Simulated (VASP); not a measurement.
# CdIn (P-6m2) in VASP: a series of runs

CdIn is run at these levels: r2SCAN; tasks: single point.

Program: VASP 6.6.1. These are calculated values, not measurements. Logs are shortened: lines on timing, memory, paths and dates and some standing lists are left out, and cuts for length are marked.

## (1) The cell of the first run

The structure is hexagonal, space group P-6m2 (No. 187). Conventional cell: a = 3.140 Å, b = 3.140 Å, c = 5.772 Å, α = 90.00°, β = 90.00°, γ = 120.00°. Within 4.1 Å of Cd (site symmetry -6m2) lie 6 Cd at 3.14 Å and 6 In at 3.41 Å. In (site symmetry -6m2) has 6 In at 3.14 Å and 6 Cd at 3.41 Å within 4.1 Å.

## (2) Single point, r2SCAN

The input, POSCAR:

```
CdIn
1.0
    3.1401150000      0.0000000000      0.0000000000
   -1.5700575000      2.7194193608      0.0000000000
    0.0000000000      0.0000000000      5.7718480000
Cd In
1 1
Direct
    0.0000000000      0.0000000000      0.5000000000
    0.6666670000      0.3333330000      0.0000000000
```

The input, INCAR.step1:

```
PREC = Accurate
ENCUT = 520
ISMEAR = -1
SIGMA = 0.3
LREAL = F
LASPH = T
NELM = 80
NBANDS = 20
GGA = PE
ALGO = Normal
EDIFF = 1E-4
LWAVE = T
LCHARG = F
```

The input, INCAR.step2:

```
PREC = Accurate
ENCUT = 520
EDIFF = 1E-6
ISMEAR = -1
SIGMA = 0.3
LREAL = F
LASPH = T
NELM = 80
ALGO = Normal
ISIF = 2
LWAVE = F
LCHARG = F
METAGGA = R2SCAN
LMIXTAU = T
NBANDS = 20
ISTART = 1
```

The input, KPOINTS:

```
Automatic mesh
0
Gamma
  10 10 5
```

Potentials or basis: VASP PAW PBE potentials, release 64 (Cd, In_d).

On the command line:

```bash
$ cat potpaw_PBE.64/Cd/POTCAR potpaw_PBE.64/In_d/POTCAR > POTCAR
$ cp INCAR.step1 INCAR
$ mpirun -np 1 vasp_std > vasp.out
$ cp INCAR.step2 INCAR
$ mpirun -np 1 vasp_std > vasp.out
```

OUTCAR:

```text
PREC = Accurate
   ENCUT = 520
   EDIFF = 1E-6
   ISMEAR = -1
   LREAL = F
   LASPH = T
   NELM = 80
   ISIF = 2
   METAGGA = R2SCAN
   ISTART = 1

 ion  position               nearest neighbor table
   1  0.000  0.000  0.500-   2 3.41   2 3.41   2 3.41   2 3.41   2 3.41   2 3.41
   2  0.667  0.333  0.000-   1 3.41   1 3.41   1 3.41   1 3.41   1 3.41   1 3.41

  LATTYP: Found a hexagonal cell.
 ALAT       =     3.1401150000
 C/A-ratio  =     1.8381008339

  Lattice vectors:

 A1 = (   3.1401150000,   0.0000000000,   0.0000000000)
 A2 = (  -1.5700575000,   2.7194193608,   0.0000000000)
 A3 = (   0.0000000000,   0.0000000000,   5.7718480000)

Analysis of symmetry for initial positions (statically):
=====================================================================
 Subroutine PRICEL returns:
 Original cell was already a primitive cell.

 Routine SETGRP: Setting up the symmetry group for a
 hexagonal supercell.

 Subroutine GETGRP returns: Found 12 space group operations
 (whereof 12 operations were pure point group operations)
 out of a pool of 24 trial point group operations.

The static configuration has the point symmetry D_3h.

Analysis of symmetry for dynamics (positions and initial velocities):
=====================================================================
 Subroutine PRICEL returns:
 Original cell was already a primitive cell.

 Routine SETGRP: Setting up the symmetry group for a
 hexagonal supercell.

 Subroutine GETGRP returns: Found 12 space group operations
 (whereof 12 operations were pure point group operations)
 out of a pool of 24 trial point group operations.

The dynamic configuration has the point symmetry D_3h.

 Subroutine INISYM returns: Found 12 space group operations
 (whereof 12 operations are pure point group operations),
 and found     1 'primitive' translations

----------------------------------------------------------------------------------------

                                     Primitive cell

  volume of cell :      49.2875

  direct lattice vectors                    reciprocal lattice vectors
     3.140115000  0.000000000  0.000000000     0.318459674  0.183862779  0.000000000
    -1.570057500  2.719419361  0.000000000     0.000000000  0.367725557  0.000000000
     0.000000000  0.000000000  5.771848000     0.000000000  0.000000000  0.173254736

[... 72 lines left out ...]
   NGXF,Y,Z  is equivalent  to a cutoff of  25.41, 25.41, 27.65 a.u.
 SYSTEM =  unknown system
   PREC   = accura    normal or accurate (medium, high low for compatibility)
   ISTART =      1    job   : 0-new  1-cont  2-samecut
   ICHARG =      0    charge: 1-file 2-atom 10-const
   ISPIN  =      1    spin polarized calculation?
   LNONCOLLINEAR =      F non collinear calculations
   LSORBIT =      F    spin-orbit coupling
   LASPH  =      T    aspherical Exc in radial PAW
   ENCUT  =  520.0 eV  38.22 Ry    6.18 a.u.   5.84  5.84 10.73*2*pi/ulx,y,z
   NELM   =     80;   NELMIN=  2; NELMDL=  0     # of ELM steps
   EDIFF  = 0.1E-05   stopping-criterion for ELM
   LREAL  =      F    real-space projection
   EDIFFG = 0.1E-04   stopping-criterion for IOM
   NSW    =      0    number of steps for IOM
   IBRION =     -1    ionic relax: 0-MD 1-quasi-New 2-CG
   NFREE  =      0    steps in history (QN), initial steepest desc. (CG)
   ISIF   =      2    stress and relaxation
   ISYM   =      2    0-nonsym 1-usesym 2-fastsym
   POTIM  = 0.5000    time-step for ionic-motion
   TEBEG  =    0.0;   TEEND  =   0.0 temperature during run
   PSTRESS=    0.0 pullay stress
   NELECT =      25.0000    total number of electrons
   NUPDOWN=      -1.0000    fix difference up-down
   EMIN   =  10.00;   EMAX   =-10.00  energy-range for DOS
   EFERMI =   0.00;   METHOD = LEGACY
   ISMEAR =    -1;   SIGMA  =   0.30  broadening in eV -4-tet -1-fermi 0-gaus
   EFERMI_NEDOS =   21; number of points for ismear=-14 and -15
   IALGO  =     38    algorithm
   IMIX   =      4    mixing-type and parameters
     AMIX     =   0.40;   BMIX     =  1.00
     AMIX_MAG =   1.60;   BMIX_MAG =  1.00
  volume/ion in A,a.u.               =      24.64       166.30
  Fermi-wavevector in a.u.,A,eV,Ry     =   1.305597  2.467221 23.192283  1.704585
  Thomas-Fermi vector in A             =   2.436456
   LORBIT       =      0    0 simple, 1 ext, 2 COOP (PROOUT), +10 PAW based schemes
   METAGGA = R2SCAN    functional components
   LHFCALC =     F    Hartree Fock is set to
   AEXX    =    0.0000 exact exchange contribution
   IVDW    =     0    specifies the selected vdW correction
   LEPSILON=     F    determine dielectric tensor
   LRPA    =     F    only Hartree local field effects (RPA)
 non-spin polarized calculation
  energy-cutoff  :      520.00
  volume of cell :       49.29
 maximum number of plane-waves:      1348
 NGX is ok and might be reduce to    24
   NGX = 11   NGY = 11   NGZ = 21

 number of electron      24.9999994 magnetization

 Free energy of the ion-electron system (eV)
  ---------------------------------------------------
  ext. energy  EPLUGINS =         0.00000000
  ---------------------------------------------------
  free energy    TOTEN  =       -42.66523386 eV

  energy without entropy =      -42.41264372  energy(sigma->0) =      -42.53893879

 E-fermi :   5.1343     XC(G=0): -11.2111

 val. band max:        5.0821603143   @ k =   0.3000   0.3000   0.2000
 cond. band min:       5.1666387636   @ k =   0.3000   0.1000   0.0000
 fundamental gap:      0.0844784492
 Fermi energy:         5.1343434204

 k-point     1 :       0.0000    0.0000    0.0000
  band No.  band energies     occupation
      1     -10.3192      2.00000
      2     -10.1752      2.00000
      3     -10.1751      2.00000
      4      -9.8888      2.00000
      5      -9.8888      2.00000
      6      -4.7068      2.00000
[... 541 lines left out ...]
     19      16.9981      0.00000
     20      17.5087      0.00000

 [... further k-points ...]
[... 5 lines left out ...]
  --------------------------------------------------------------------------------------
  -------------------------------------------------------------------------------------
  Total        0.2300915      0.2300915     -0.1598781      0.0000000     -0.0000000      0.0000000
  in kB        7.4795349      7.4795349     -5.1971224      0.0000000     -0.0000000      0.0000000
  external PRESSURE =       3.2539825 kB  Pullay stress =       0.0000000 kB

 VOLUME and BASIS-vectors are now :
 -----------------------------------------------------------------------------
  energy-cutoff  :      520.00
  volume of cell :       49.29
      direct lattice vectors                 reciprocal lattice vectors
     3.140115000  0.000000000  0.000000000     0.318459674  0.183862779  0.000000000
    -1.570057500  2.719419361  0.000000000     0.000000000  0.367725557  0.000000000
     0.000000000  0.000000000  5.771848000     0.000000000  0.000000000  0.173254736

 POSITION                                       TOTAL-FORCE (eV/Angst)
 -----------------------------------------------------------------------------------
      0.00000      0.00000      2.88592         0.000000      0.000000      0.000000
      1.57006      0.90647      0.00000        -0.000000      0.000000      0.000000
 -----------------------------------------------------------------------------------
    total drift:                               -0.000521      0.000301      0.000000

  FREE ENERGIE OF THE ION-ELECTRON SYSTEM (eV)
  ---------------------------------------------------
  free  energy   TOTEN  =       -42.6652338584 eV

  energy  without entropy=      -42.4126437236  energy(sigma->0) =      -42.53893879
```

OUTCAR.step1:

```text
PREC = Accurate
   ENCUT = 520
   ISMEAR = -1
   LREAL = F
   LASPH = T
   NELM = 80
[... 772 lines left out ...]
 -----------------------------------------------------------------------------------
      0.00000      0.00000      2.88592         0.000000     -0.000000      0.000000
      1.57006      0.90647      0.00000        -0.000000      0.000000      0.000000
 -----------------------------------------------------------------------------------
    total drift:                               -0.000540      0.000311      0.000000

  FREE ENERGIE OF THE ION-ELECTRON SYSTEM (eV)
  ---------------------------------------------------
  free  energy   TOTEN  =        -3.3220535935 eV

  energy  without entropy=       -3.0586568208  energy(sigma->0) =       -3.19035521
```

OSZICAR.step1:

```text
N       E                     dE             d eps       ncg     rms          rms(c)
DAV:   1     0.207095390735E+03    0.20710E+03   -0.12446E+04  1680   0.156E+03
DAV:   2     0.792458639852E+01   -0.19917E+03   -0.19166E+03  1692   0.381E+02
DAV:   3    -0.327365764060E+01   -0.11198E+02   -0.11117E+02  1992   0.990E+01
DAV:   4    -0.349668330752E+01   -0.22303E+00   -0.22292E+00  1992   0.130E+01
DAV:   5    -0.350496605914E+01   -0.82828E-02   -0.82822E-02  2236   0.249E+00    0.357E+00
DAV:   6    -0.333121075981E+01    0.17376E+00   -0.48895E-01  1808   0.634E+00    0.277E+00
DAV:   7    -0.332286444718E+01    0.83463E-02   -0.35959E-02  1992   0.179E+00    0.143E+00
DAV:   8    -0.332203244333E+01    0.83200E-03   -0.50582E-03  2204   0.922E-01    0.163E-01
DAV:   9    -0.332205359355E+01   -0.21150E-04   -0.34317E-04  1900   0.198E-01
   1 F= -.33220536E+01 E0= -.31903552E+01  d E =-.263397E+00
```

It took 2.6 min on 1 thread of AMD EPYC 7R43 (Zen 3), shared host; peak memory 0.16 GiB.

Results:

```
Free energy : -42.6652 eV
Pressure    : 0.3 GPa
```

Caveat: the PAW data sets were made with another functional, which shifts forces and pressure a little; spin-orbit coupling is left out, which moves the levels of the heavy elements.

## (3) Single point, r2SCAN

POSCAR is that of step 2.

The input, INCAR.step1:

```
SYSTEM = CdIn
PREC = Accurate ; ENCUT = 520
ISMEAR = -1 ; SIGMA = 0.2
LREAL = .FALSE. ; LASPH = .TRUE.
NELM = 100 ; NBANDS = 20
GGA = PE ; ALGO = Normal
EDIFF = 1E-4 ; LWAVE = .TRUE.
LCHARG = .FALSE.
```

The input, INCAR.step2:

```
SYSTEM = CdIn
PREC = Accurate ; ENCUT = 520
EDIFF = 1E-6 ; ISMEAR = -1
SIGMA = 0.2 ; LREAL = .FALSE.
LASPH = .TRUE. ; NELM = 100
ALGO = Normal ; ISIF = 2
LWAVE = .FALSE. ; LCHARG = .TRUE.
METAGGA = R2SCAN ; LMIXTAU = .TRUE.
LELF = .TRUE. ; LVHAR = .TRUE.
NBANDS = 20 ; ISTART = 1
```

The input, KPOINTS:

```
Automatic mesh
0
G
  10 10 5
  0 0 0
```

Potentials or basis: VASP PAW PBE potentials, release 64 (Cd, In_d).

On the command line:

```bash
$ cat potpaw_PBE.64/Cd/POTCAR potpaw_PBE.64/In_d/POTCAR > POTCAR
$ cp INCAR.step1 INCAR
$ mpirun -np 1 vasp_std > vasp.out
$ cp INCAR.step2 INCAR
$ mpirun -np 1 vasp_std > vasp.out
```

Run time: 2.6 min. Hardware: 1 thread of AMD EPYC 7R43 (Zen 3), shared host; peak memory 0.16 GiB.

The run converged. Its results:

* Free energy: -42.5937 eV
* Pressure: 0.2 GPa

Stress tensor (GPa, compression positive):
```
 0.68  0.00  0.00
 0.00  0.68  0.00
 0.00  0.00 -0.77
```

Levels at points of the mesh, in eV from the Fermi level:
| k point | band 9 | band 10 | band 11 | band 12 | band 13 | band 14 | band 15 | band 16 | band 17 | band 18 |
| --- | --- | --- | --- | --- | --- | --- | --- | --- | --- | --- |
| (0.00, 0.00, 0.00) | -9.37 | -8.93 | -8.93 | -4.22 | -3.39 | 9.74 | 11.89 | 11.89 | 13.07 | 13.48 |
| (0.50, 0.00, 0.00) | -9.04 | -8.61 | -3.76 | -3.30 | 0.88 | 1.64 | 1.91 | 4.12 | 6.44 | 10.31 |

Caveat: the PAW data sets were made with another functional, which shifts forces and pressure a little; spin-orbit coupling is left out, which moves the levels of the heavy elements.

[end of part 1 of 2]
